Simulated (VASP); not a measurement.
# Ti2AlC (P6_3/mmc) in VASP: a series of runs

Runs on Ti2AlC. Level: PBEsol. Tasks: single point.

All numbers are computed with VASP 6.6.1; they aren't measurements. Logs are shortened: lines on timing, memory, paths and dates and some standing lists are left out, and cuts for length are marked.

### 1 The cell of the first run

It takes space group P6_3/mmc (No. 194, hexagonal). The conventional cell has a = 2.795 Å, b = 2.795 Å, c = 14.727 Å, α = 90.00°, β = 90.00°, γ = 120.00°. Ti (site symmetry 3m) has 3 C at 2.03 Å and 6 Ti at 2.79 Å within 2.8 Å. Al (site symmetry -6m2) has 6 Al at 2.79 Å and 6 Ti at 2.94 Å within 3.7 Å. C (site symmetry -3m) has 6 Ti at 2.03 Å and 6 C at 2.79 Å within 2.8 Å.

### 2 Single point, PBEsol (strain -0.080 along x and y, +0.080 along z)

File INCAR:

```
ALGO = Normal ; EDIFF = 1E-7
ENCUT = 520 ; GGA = PS
ISIF = 2 ; ISMEAR = 0
LASPH = T ; LCHARG = F
LREAL = F ; LWAVE = F
NBANDS = 41 ; NELM = 80
PREC = Accurate ; SIGMA = 0.15
```

File KPOINTS:

```
k-points
0
Gamma
  18 18 4
```

File POSCAR:

```
Ti2AlC
1.0
    2.7948767454      0.0000000000      0.0000000000
   -1.3974383727      2.4204342620      0.0000000000
    0.0000000000      0.0000000000     14.7274224815
Ti Al C
4 2 2
Direct
    0.3333333333      0.6666666667      0.0832777519
    0.6666666667      0.3333333333      0.5832777519
    0.6666666667      0.3333333333      0.9167222481
    0.3333333333      0.6666666667      0.4167222481
    0.3333333333      0.6666666667      0.7500000000
    0.6666666667      0.3333333333      0.2500000000
    0.0000000000      0.0000000000      0.0000000000
    0.0000000000      0.0000000000      0.5000000000
```

Potentials or basis: VASP PAW PBE potentials, release 64 (Ti_sv, Al, C).

Started as:

```sh
> cat potpaw_PBE.64/Ti_sv/POTCAR potpaw_PBE.64/Al/POTCAR potpaw_PBE.64/C/POTCAR > POTCAR
> mpirun -np 1 vasp_std > vasp.out
```

OUTCAR:

```text
EDIFF = 1E-7
   ENCUT = 520
   GGA = PS
   ISIF = 2
   ISMEAR = 0
   LASPH = T
   LREAL = F
   NELM = 80
   PREC = Accurate

 ion  position               nearest neighbor table
   1  0.333  0.667  0.083-   7 2.03   7 2.03   7 2.03   6 2.94   6 2.94   6 2.94
   2  0.667  0.333  0.583-   8 2.03   8 2.03   8 2.03   5 2.94   5 2.94   5 2.94
   3  0.667  0.333  0.917-   7 2.03   7 2.03   7 2.03   5 2.94   5 2.94   5 2.94
   4  0.333  0.667  0.417-   8 2.03   8 2.03   8 2.03   6 2.94   6 2.94   6 2.94
   5  0.333  0.667  0.750-   2 2.94   3 2.94   2 2.94   3 2.94   2 2.94   3 2.94
   6  0.667  0.333  0.250-   1 2.94   4 2.94   1 2.94   4 2.94   1 2.94   4 2.94
   7  0.000  0.000  0.000-   1 2.03   3 2.03   3 2.03   1 2.03   3 2.03   1 2.03
   8  0.000  0.000  0.500-   2 2.03   4 2.03   2 2.03   4 2.03   2 2.03   4 2.03

  LATTYP: Found a hexagonal cell.
 ALAT       =     2.7948767454
 C/A-ratio  =     5.2694354074

  Lattice vectors:

 A1 = (   2.7948767454,   0.0000000000,   0.0000000000)
 A2 = (  -1.3974383727,   2.4204342620,   0.0000000000)
 A3 = (   0.0000000000,   0.0000000000,  14.7274224815)

Analysis of symmetry for initial positions (statically):
=====================================================================
 Subroutine PRICEL returns:
 Original cell was already a primitive cell.

 Routine SETGRP: Setting up the symmetry group for a
 hexagonal supercell.

 Subroutine GETGRP returns: Found 24 space group operations
 (whereof 12 operations were pure point group operations)
 out of a pool of 24 trial point group operations.

The static configuration has the point symmetry D_3d.
 The point group associated with its full space group is D_6h.

Analysis of symmetry for dynamics (positions and initial velocities):
=====================================================================
 Subroutine PRICEL returns:
 Original cell was already a primitive cell.

 Routine SETGRP: Setting up the symmetry group for a
 hexagonal supercell.

 Subroutine GETGRP returns: Found 24 space group operations
 (whereof 12 operations were pure point group operations)
 out of a pool of 24 trial point group operations.

The dynamic configuration has the point symmetry D_3d.
 The point group associated with its full space group is D_6h.

 Subroutine INISYM returns: Found 24 space group operations
 (whereof 12 operations are pure point group operations),
 and found     1 'primitive' translations

----------------------------------------------------------------------------------------

                                     Primitive cell

  volume of cell :      99.6283

  direct lattice vectors                    reciprocal lattice vectors
     2.794876745  0.000000000  0.000000000     0.357797531  0.206574501  0.000000000
    -1.397438373  2.420434262  0.000000000     0.000000000  0.413149002  0.000000000
     0.000000000  0.000000000 14.727422481     0.000000000  0.000000000  0.067900544

  length of vectors
     2.794876745  2.794876745 14.727422481     0.413149002  0.413149002  0.067900544

  position of ions in fractional coordinates (direct lattice)
     0.333333333  0.666666667  0.083277752
     0.666666667  0.333333333  0.583277752
     0.666666667  0.333333333  0.916722248
     0.333333333  0.666666667  0.416722248
     0.333333333  0.666666667  0.750000000
     0.666666667  0.333333333  0.250000000
     0.000000000  0.000000000  0.000000000
     0.000000000  0.000000000  0.500000000

  ion indices of the primitive-cell ions
   primitive index   ion index
                 1           1
                 2           2
                 3           3
                 4           4
                 5           5
                 6           6
                 7           7
                 8           8

----------------------------------------------------------------------------------------

 KPOINTS: k-points

Automatic generation of k-mesh.
 Grid dimensions read from file:
 generate k-points for:   18   18    4

 Generating k-lattice:

  Cartesian coordinates                     Fractional coordinates (reciprocal lattice)
     0.019877641  0.011476361  0.000000000     0.055555556  0.000000000  0.000000000
     0.000000000  0.022952722  0.000000000     0.000000000  0.055555556  0.000000000
     0.000000000  0.000000000  0.016975136     0.000000000  0.000000000  0.250000000

  Length of vectors
     0.022952722  0.022952722  0.016975136

  Shift w.r.t. Gamma in fractional coordinates (k-lattice)
     0.000000000  0.000000000  0.000000000

 Subroutine IBZKPT returns following result:
 ===========================================

 Found    111 irreducible k-points:

 Following reciprocal coordinates:
            Coordinates               Weight
  0.000000  0.000000  0.000000      1.000000
  0.055556 -0.000000  0.000000      6.000000
  0.111111 -0.000000  0.000000      6.000000
  0.166667 -0.000000  0.000000      6.000000
  0.222222 -0.000000  0.000000      6.000000
  0.277778 -0.000000  0.000000      6.000000
[... 16 lines left out ...]
  0.333333  0.111111  0.000000     12.000000
  0.388889  0.111111  0.000000     12.000000
 [... further k-points ...]
   k-points           NKPTS =    111   k-points in BZ     NKDIM =    111   number of bands    NBANDS=     41
   number of dos      NEDOS =    301   number of ions     NIONS =      8
   total plane-waves  NPLWV =  64512
   dimension x,y,z NGX =    24 NGY =   24 NGZ =  112
   dimension x,y,z NGXF=    48 NGYF=   48 NGZF=  224
   ions per type =               4   2   2
   NGX,Y,Z   is equivalent  to a cutoff of  14.28, 14.28, 12.64 a.u.
   NGXF,Y,Z  is equivalent  to a cutoff of  28.55, 28.55, 25.29 a.u.
 SYSTEM =  unknown system
   PREC   = accura    normal or accurate (medium, high low for compatibility)
   ISTART =      0    job   : 0-new  1-cont  2-samecut
   ICHARG =      2    charge: 1-file 2-atom 10-const
   ISPIN  =      1    spin polarized calculation?
   LNONCOLLINEAR =      F non collinear calculations
   LSORBIT =      F    spin-orbit coupling
   LASPH  =      T    aspherical Exc in radial PAW
   ENCUT  =  520.0 eV  38.22 Ry    6.18 a.u.   5.20  5.20 27.38*2*pi/ulx,y,z
   NELM   =     80;   NELMIN=  2; NELMDL= -5     # of ELM steps
   EDIFF  = 0.1E-06   stopping-criterion for ELM
   LREAL  =      F    real-space projection
   EDIFFG = 0.1E-05   stopping-criterion for IOM
   NSW    =      0    number of steps for IOM
   IBRION =     -1    ionic relax: 0-MD 1-quasi-New 2-CG
   NFREE  =      0    steps in history (QN), initial steepest desc. (CG)
   ISIF   =      2    stress and relaxation
   ISYM   =      2    0-nonsym 1-usesym 2-fastsym
   POTIM  = 0.5000    time-step for ionic-motion
   TEBEG  =    0.0;   TEEND  =   0.0 temperature during run
   PSTRESS=    0.0 pullay stress
   NELECT =      62.0000    total number of electrons
   NUPDOWN=      -1.0000    fix difference up-down
   EMIN   =  10.00;   EMAX   =-10.00  energy-range for DOS
   EFERMI =   0.00;   METHOD = LEGACY
   ISMEAR =     0;   SIGMA  =   0.15  broadening in eV -4-tet -1-fermi 0-gaus
   EFERMI_NEDOS =   21; number of points for ismear=-14 and -15
   IALGO  =     38    algorithm
   IMIX   =      4    mixing-type and parameters
     AMIX     =   0.40;   BMIX     =  1.00
     AMIX_MAG =   1.60;   BMIX_MAG =  1.00
  volume/ion in A,a.u.               =      12.45        84.04
  Fermi-wavevector in a.u.,A,eV,Ry     =   1.397691  2.641253 26.579526  1.953540
  Thomas-Fermi vector in A             =   2.520922
   LORBIT       =      0    0 simple, 1 ext, 2 COOP (PROOUT), +10 PAW based schemes
   GGA     = PS    functional components
   LHFCALC =     F    Hartree Fock is set to
   AEXX    =    0.0000 exact exchange contribution
   IVDW    =     0    specifies the selected vdW correction
   LEPSILON=     F    determine dielectric tensor
   LRPA    =     F    only Hartree local field effects (RPA)
 non-spin polarized calculation
 Gauss-broadening in eV      SIGMA  =   0.15
  energy-cutoff  :      520.00
  volume of cell :       99.63
 maximum number of plane-waves:      2711
 NGX is ok and might be reduce to    24
   NGX = 11   NGY = 11   NGZ = 55

 number of electron      61.9999999 magnetization

 Free energy of the ion-electron system (eV)
  ---------------------------------------------------
  ext. energy  EPLUGINS =         0.00000000
  ---------------------------------------------------
  free energy    TOTEN  =       -65.09110169 eV

  energy without entropy =      -65.05352273  energy(sigma->0) =      -65.07231221

 E-fermi :   9.1155     XC(G=0): -12.0005

 val. band max:        9.1037704547   @ k =   0.2778   0.1667   0.2500
 cond. band min:       9.1178500101   @ k =   0.2222   0.1667   0.0000
 fundamental gap:      0.0140795554
 Fermi energy:         9.1155402640

 k-point     1 :       0.0000    0.0000    0.0000
  band No.  band energies     occupation
      1     -46.8518      2.00000
      2     -46.8518      2.00000
      3     -46.7829      2.00000
      4     -46.7829      2.00000
      5     -23.5448      2.00000
      6     -23.5435      2.00000
[... 33 lines left out ...]
     40      12.1439      0.00000
     41      12.1591      0.00000

 k-point     2 :       0.0556   -0.0000    0.0000
  band No.  band energies     occupation
      1     -46.8471      2.00000
      2     -46.8471      2.00000
      3     -46.7792      2.00000
      4     -46.7791      2.00000
      5     -23.5382      2.00000
      6     -23.5370      2.00000
[... 33 lines left out ...]
     40      12.2025      0.00000
     41      12.2217      0.00000

 k-point     3 :       0.1111   -0.0000    0.0000
  band No.  band energies     occupation
      1     -46.8336      2.00000
      2     -46.8335      2.00000
      3     -46.7683      2.00000
      4     -46.7683      2.00000
      5     -23.5195      2.00000
      6     -23.5183      2.00000
[... 875 lines left out ...]
      2     -46.7016      2.00000
      3     -46.6720      2.00000
      4     -46.6720      2.00000
      5     -23.5614      2.00000
      6     -23.5613      2.00000
[... 33 lines left out ...]
     40      12.8107      0.00000
     41      13.0145      0.00000

 k-point    24 :       0.3889    0.1111    0.0000
  band No.  band energies     occupation
      1     -46.6865      2.00000
      2     -46.6865      2.00000
      3     -46.6636      2.00000
      4     -46.6636      2.00000
      5     -23.6159      2.00000
      6     -23.6158      2.00000
[... 33 lines left out ...]
     40      13.0250      0.00000
     41      13.0640      0.00000

 [... further k-points ...]

------------------------ aborting loop because EDIFF is reached ----------------------------------------

  FORCE on cell =-STRESS in cart. coord.  units (eV):
  Direction    XX          YY          ZZ          XY          YZ          ZX
  --------------------------------------------------------------------------------------
  -------------------------------------------------------------------------------------
  Total       19.5249711     19.5249711     -4.5157908      0.0000000     -0.0000000     -0.0000000
  in kB      313.9917840    313.9917840    -72.6209117      0.0000000     -0.0000000     -0.0000000
  external PRESSURE =     185.1208854 kB  Pullay stress =       0.0000000 kB

 VOLUME and BASIS-vectors are now :
 -----------------------------------------------------------------------------
  energy-cutoff  :      520.00
  volume of cell :       99.63
      direct lattice vectors                 reciprocal lattice vectors
     2.794876745  0.000000000  0.000000000     0.357797531  0.206574501  0.000000000
    -1.397438373  2.420434262  0.000000000     0.000000000  0.413149002  0.000000000
     0.000000000  0.000000000 14.727422481     0.000000000  0.000000000  0.067900544

 POSITION                                       TOTAL-FORCE (eV/Angst)
 -----------------------------------------------------------------------------------
     -0.00000      1.61362      1.22647         0.000000      0.000000      0.344737
      1.39744      0.80681      8.59018        -0.000000      0.000000      0.344737
      1.39744      0.80681     13.50096        -0.000000     -0.000000     -0.344737
     -0.00000      1.61362      6.13724        -0.000000     -0.000000     -0.344737
     -0.00000      1.61362     11.04557         0.000000      0.000000      0.000000
      1.39744      0.80681      3.68186         0.000000      0.000000      0.000000
      0.00000      0.00000      0.00000         0.000000      0.000000      0.000000
      0.00000      0.00000      7.36371         0.000000      0.000000      0.000000
 -----------------------------------------------------------------------------------
    total drift:                                0.000000     -0.000000      0.000000

  FREE ENERGIE OF THE ION-ELECTRON SYSTEM (eV)
  ---------------------------------------------------
  free  energy   TOTEN  =       -65.0911016864 eV

  energy  without entropy=      -65.0535227307  energy(sigma->0) =      -65.07231221
```

It took 7.7 min on 1 thread of AMD EPYC 9R45 (Zen 5), shared host; peak memory 0.46 GiB.

What came out:

* Free energy: -65.0911 eV
* Pressure: 18.5 GPa
* Largest force: 0.345 eV/Å
* Band gap on the k mesh: zero (bands 31 and 32 overlap by 1.95 eV)

Forces on the atoms (eV/Å):
```
Ti   0.000  0.000  0.345
Ti   0.000  0.000  0.345
Ti   0.000  0.000 -0.345
Ti   0.000  0.000 -0.345
Al   0.000  0.000  0.000
Al   0.000  0.000  0.000
C    0.000  0.000  0.000
C    0.000  0.000  0.000
```

Stress tensor (GPa, compression positive):
```
31.40  0.00  0.00
 0.00 31.40  0.00
 0.00  0.00 -7.26
```

Levels at points of the mesh, in eV from the Fermi level:
```
           k point  band 27  band 28  band 29  band 30  band 31  band 32  band 33  band 34  band 35  band 36
(0.00, 0.00, 0.00)    -1.61    -1.61    -0.66    -0.30     1.26     1.26     1.27     1.27     2.57     2.57
(0.50, 0.00, 0.00)    -1.96    -1.95    -1.74    -1.57    -0.42    -0.39     1.60     2.19     2.55     2.88
(0.00, 0.00, 0.50)    -1.61    -1.61    -0.46    -0.46     1.27     1.27     1.27     1.27     2.58     2.58
(0.50, 0.00, 0.50)    -1.96    -1.96    -1.64    -1.64    -0.40    -0.40     1.89     1.89     2.65     2.65
```

Caveat: the cell differs from its parent crystal (strain -0.080 along x and y, +0.080 along z); the stress differs along the axes, from -7 to 31 GPa; the PAW data sets were made with another functional, which shifts forces and pressure a little.

### 3 Single point, PBEsol (strain +0.000 along x and y, -0.080 along z)

File INCAR:

```
PREC = Accurate
ENCUT = 520
EDIFF = 1E-6
ISMEAR = 0
SIGMA = 0.15
LREAL = F
LASPH = T
NELM = 80
ALGO = Normal
ISIF = 2
LWAVE = F
LCHARG = F
GGA = PS
NBANDS = 41
```

File KPOINTS:

```
Automatic mesh
0
Gamma
  18 18 4
```

POSCAR: that of step 2 with these lines changed.

```diff
@@ -2,5 +2,5 @@
 1.0
-    2.7948767454      0.0000000000      0.0000000000
-   -1.3974383727      2.4204342620      0.0000000000
-    0.0000000000      0.0000000000     14.7274224815
+    3.0379095059      0.0000000000      0.0000000000
+   -1.5189547529      2.6309068065      0.0000000000
+    0.0000000000      0.0000000000     12.5455821139
 Ti Al C
```

Potentials or basis: VASP PAW PBE potentials, release 64 (Ti_sv, Al, C).

Started as:

```sh
> cat potpaw_PBE.64/Ti_sv/POTCAR potpaw_PBE.64/Al/POTCAR potpaw_PBE.64/C/POTCAR > POTCAR
> mpirun -np 1 vasp_std > vasp.out
```

It took 5.4 min on 1 thread of AMD EPYC 9R45 (Zen 5), shared host; peak memory 0.45 GiB.

The run converged. Its results:

```
Free energy            : -66.0366 eV
Pressure               : 17.7 GPa
Largest force          : 1.447 eV/Å
Band gap on the k mesh : zero (bands 31 and 32 overlap by 1.81 eV)
```

Forces in eV/Å, atoms in the order of the input:
```
Ti   0.000  0.000  1.447
Ti   0.000  0.000  1.447
Ti   0.000  0.000 -1.447
Ti   0.000  0.000 -1.447
Al   0.000  0.000  0.000
Al   0.000  0.000  0.000
C    0.000  0.000  0.000
C    0.000  0.000  0.000
```

Stress tensor (GPa, compression positive):
```
10.27  0.00  0.00
 0.00 10.27  0.00
 0.00  0.00 32.62
```

Levels at points of the mesh, in eV from the Fermi level:
| k point | band 30 | band 31 | band 32 | band 33 | band 34 | band 35 |
| --- | --- | --- | --- | --- | --- | --- |
| (0.00, 0.00, 0.00) | 0.86 | 0.90 | 0.90 | 1.15 | 1.47 | 2.09 |
| (0.50, 0.00, 0.00) | -1.30 | -0.64 | -0.64 | 2.22 | 2.43 | 2.58 |
| (0.00, 0.00, 0.50) | 0.88 | 0.88 | 0.88 | 1.33 | 1.33 | 2.13 |
| (0.50, 0.00, 0.50) | -1.31 | -0.63 | -0.63 | 2.42 | 2.42 | 2.59 |

Caveat: the cell differs from its parent crystal (strain +0.000 along x and y, -0.080 along z); the stress differs along the axes, from 10 to 33 GPa; the PAW data sets were made with another functional, which shifts forces and pressure a little.

[end of part 1 of 2]

The gap in the log of VASP goes by the Fermi energy; the results here count the filled bands.